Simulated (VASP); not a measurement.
# WSeS in VASP: further runs, part 2 of 2

VASP 6.6.1. Earlier steps stand in the parts before.

### Step 3. Single point, PBE+D3(BJ) (layers slid over each other, then relaxed in part)

The input, INCAR:

```
ALGO = Normal ; DIPOL = 0.5 0.5 0.394
EDIFF = 1E-6 ; ENCUT = 400
GGA = PE ; GGA_COMPAT = F
IDIPOL = 3 ; ISIF = 2
ISMEAR = 0 ; IVDW = 12
LASPH = T ; LCHARG = T
LDIPOL = T ; LELF = T
LREAL = F ; LVACPOTAV = T
LVHAR = T ; LWAVE = F
NBANDS = 35 ; NELM = 120
NELMDL = -8 ; PREC = Accurate
SIGMA = 0.05
```

The input, KPOINTS:

```
k-points
0
Gamma
  9 9 1
```

The input, POSCAR:

```
WSeS
1.0
    3.2216032673      0.0000000000      0.0000000000
   -1.6108016337      2.7899902704      0.0000000000
    0.0000000000      0.0000000000     24.0207153933
Se W S
2 2 2
Direct
    0.6666666667      0.3333333333      0.1873383006
    0.8333333334      0.6666666667      0.4616957335
    0.3333333333      0.6666666667      0.2588676560
    0.5000000000      1.0000000000      0.5331668867
    0.6666666667      0.3333333333      0.3229627848
    0.8333333334      0.6666666667      0.5973754716
```

Potentials or basis: VASP PAW PBE potentials, release 64 (Se, W_sv, S).

Launch:

```bash
$ cat potpaw_PBE.64/Se/POTCAR potpaw_PBE.64/W_sv/POTCAR potpaw_PBE.64/S/POTCAR > POTCAR
$ mpirun -np 1 vasp_std > vasp.out
```

Run time: 7.6 min. Hardware: 1 thread of Intel Xeon 8259CL, shared host; peak memory 0.37 GiB.

Results (log left out):

```
Free energy                : -47.4061 eV
Largest force              : 0.080 eV/Å
Band gap on the k mesh     : 1.18 eV
Dispersion energy per atom : -0.375 eV
```

Forces on the atoms (eV/Å):
```
Se   0.000 -0.001 -0.046
Se   0.000  0.065 -0.047
W    0.000 -0.014  0.040
W    0.000  0.016  0.042
S    0.000 -0.064  0.005
S    0.000 -0.002  0.006
```

Levels at points of the mesh, in eV from the valence-band top:
| k point | band 22 | band 23 | band 24 | band 25 | band 26 | band 27 | band 28 | band 29 | band 30 | band 31 |
| --- | --- | --- | --- | --- | --- | --- | --- | --- | --- | --- |
| (0.00, 0.00, 0.00) | -1.84 | -1.22 | -1.22 | -0.66 | 0.00 | 2.33 | 2.33 | 2.60 | 2.60 | 2.97 |

Caveat: the cell differs from its parent crystal (layers slid over each other, then relaxed in part); spin-orbit coupling is left out, which moves the levels of the heavy elements.

### Step 4. Single point, PBE+D3(BJ) (layers slid over each other, then relaxed in part)

The input, INCAR:

```
PREC = Accurate ; ENCUT = 400
EDIFF = 1E-6 ; ISMEAR = 0
SIGMA = 0.05 ; LREAL = F
LASPH = T ; NELM = 120
ALGO = Normal ; ISIF = 2
LWAVE = F ; LCHARG = F
LDIPOL = T ; IDIPOL = 3
DIPOL = 0.5 0.5 0.394 ; GGA = PE
IVDW = 12 ; NBANDS = 35
GGA_COMPAT = F ; NELMDL = -8
```

The input, KPOINTS:

```
regular mesh
0
Gamma
  9 9 1
```

The input, POSCAR:

```
WSeS
1.0
    3.2216032673      0.0000000000      0.0000000000
   -1.6108016337      2.7899902704      0.0000000000
    0.0000000000      0.0000000000     24.0207153933
Se W S
2 2 2
Direct
    0.6666666667      0.3333333334      0.1873383006
    1.0000000000      0.5000000000      0.4620083082
    0.3333333333      0.6666666667      0.2588643386
    0.6666666667      0.8333333334      0.5334727218
    0.6666666667      0.3333333334      0.3229674185
    1.0000000000      0.5000000000      0.5976861981
```

Potentials or basis: VASP PAW PBE potentials, release 64 (Se, W_sv, S).

Launch:

```bash
$ cat potpaw_PBE.64/Se/POTCAR potpaw_PBE.64/W_sv/POTCAR potpaw_PBE.64/S/POTCAR > POTCAR
$ mpirun -np 1 vasp_std > vasp.out
```

OUTCAR:

```text
PREC = Accurate
   ENCUT = 400
   EDIFF = 1E-6
   ISMEAR = 0
   LREAL = F
   LASPH = T
   NELM = 120
   ISIF = 2
   GGA = PE
   IVDW = 12
   NELMDL = -8
 IVDW          = 12

 ion  position               nearest neighbor table
   1  0.667  0.333  0.187-   3 2.53   3 2.53   3 2.53
   2  0.000  0.500  0.462-   4 2.53   4 2.53   4 2.53
   3  0.333  0.667  0.259-   5 2.41   5 2.41   5 2.41   1 2.53   1 2.53   1 2.53
   4  0.667  0.833  0.533-   6 2.42   6 2.42   6 2.42   2 2.53   2 2.53   2 2.53
   5  0.667  0.333  0.323-   3 2.41   3 2.41   3 2.41
   6  0.000  0.500  0.598-   4 2.42   4 2.42   4 2.42

  LATTYP: Found a hexagonal cell.
 ALAT       =     3.2216032673
 C/A-ratio  =     7.4561370226

  Lattice vectors:

 A1 = (   3.2216032673,   0.0000000000,   0.0000000000)
 A2 = (  -1.6108016337,   2.7899902704,   0.0000000000)
 A3 = (   0.0000000000,   0.0000000000,  24.0207153933)

Analysis of symmetry for initial positions (statically):
=====================================================================
 Subroutine PRICEL returns:
 Original cell was already a primitive cell.

 Routine SETGRP: Setting up the symmetry group for a
 hexagonal supercell.

[... 189 lines left out ...]
      3     -37.7539      2.00000
      4     -37.5946      2.00000
      5     -37.5941      2.00000
      6     -37.1054      2.00000
[... 901 lines left out ...]
     34       5.8864      0.00000
     35       6.5823      0.00000

 [... further k-points ...]

------------------------ aborting loop because EDIFF is reached ----------------------------------------

 vacuum level on the upper side and lower side of the slab       (xc-potential included)         0.522        -0.758

 Edisp (eV)   -2.24612

 E8    (eV) :    -1.0048

  FORCE on cell =-STRESS in cart. coord.  units (eV):
  Direction    XX          YY          ZZ          XY          YZ          ZX
  --------------------------------------------------------------------------------------
  -------------------------------------------------------------------------------------
  Total      -0.05854    -0.09480     0.10566     0.03140     0.14309     0.24784
  in kB      -0.43438    -0.70346     0.78406     0.23303     1.06185     1.83917
  external pressure =       -0.12 kB  Pullay stress =        0.00 kB

 VOLUME and BASIS-vectors are now :
 -----------------------------------------------------------------------------
  energy-cutoff  :      400.00
  volume of cell :      215.90
      direct lattice vectors                 reciprocal lattice vectors
     3.221603267  0.000000000  0.000000000     0.310404453  0.179212095  0.000000000
    -1.610801634  2.789990270  0.000000000     0.000000000  0.358424189  0.000000000
     0.000000000  0.000000000 24.020715393     0.000000000  0.000000000  0.041630733

 POSITION                                       TOTAL-FORCE (eV/Angst)
 -----------------------------------------------------------------------------------
      1.61080      0.93000      4.50000         0.001415      0.000817     -0.045813
     -0.80540      1.39500     11.09777         0.052461      0.030288     -0.046405
     -0.00000      1.85999      6.21811        -0.010674     -0.006163      0.040462
      0.80540      2.32499     12.81440         0.011788      0.006806      0.042342
      1.61080      0.93000      7.75791        -0.055134     -0.031832      0.004038
     -0.80540      1.39500     14.35685         0.000145      0.000084      0.005376
 -----------------------------------------------------------------------------------
    total drift:                                0.000040      0.000022     -0.001577

  FREE ENERGIE OF THE ION-ELECTRON SYSTEM (eV)
  ---------------------------------------------------
  free  energy   TOTEN  =       -47.4050062124 eV

  energy  without entropy=      -47.4050062124  energy(sigma->0) =      -47.40500621

 vacuum level on the upper side and lower side of the slab         6.843         5.503
```

It took 7.7 min on 1 thread of Intel Xeon 8259CL, shared host; peak memory 0.37 GiB.

What came out:

* Free energy: -47.4050 eV
* Largest force: 0.076 eV/Å
* Band gap on the k mesh: 1.16 eV
* Dispersion energy per atom: -0.374 eV

Forces on the atoms (eV/Å):
```
Se   0.001  0.001 -0.046
Se   0.052  0.030 -0.046
W   -0.011 -0.006  0.040
W    0.012  0.007  0.042
S   -0.055 -0.032  0.004
S    0.000  0.000  0.005
```

Caveat: the cell differs from its parent crystal (layers slid over each other, then relaxed in part); spin-orbit coupling is left out, which moves the levels of the heavy elements.

### Step 5. Overview

| cell | gap on the mesh (eV) | largest force (eV/Å) |
| --- | --- | --- |
| as given, atomic positions A | 1.11 | 0.05 |
| as given, atomic positions B | 1.18 | 0.08 |
| as given, atomic positions C | 1.16 | 0.08 |

Alike in all rows: task single point; level PBE+D3(BJ); potentials or basis VASP PAW PBE potentials, release 64 (Se, W_sv, S); no spin polarisation; k mesh 9 × 9 × 1; cutoff (eV) 400; smearing gaussian 0.05 eV.

Caveats: spin-orbit coupling is left out, which moves the levels of the heavy elements.

Total energies depend on the potentials used, so only differences within one code and one set of settings carry meaning.
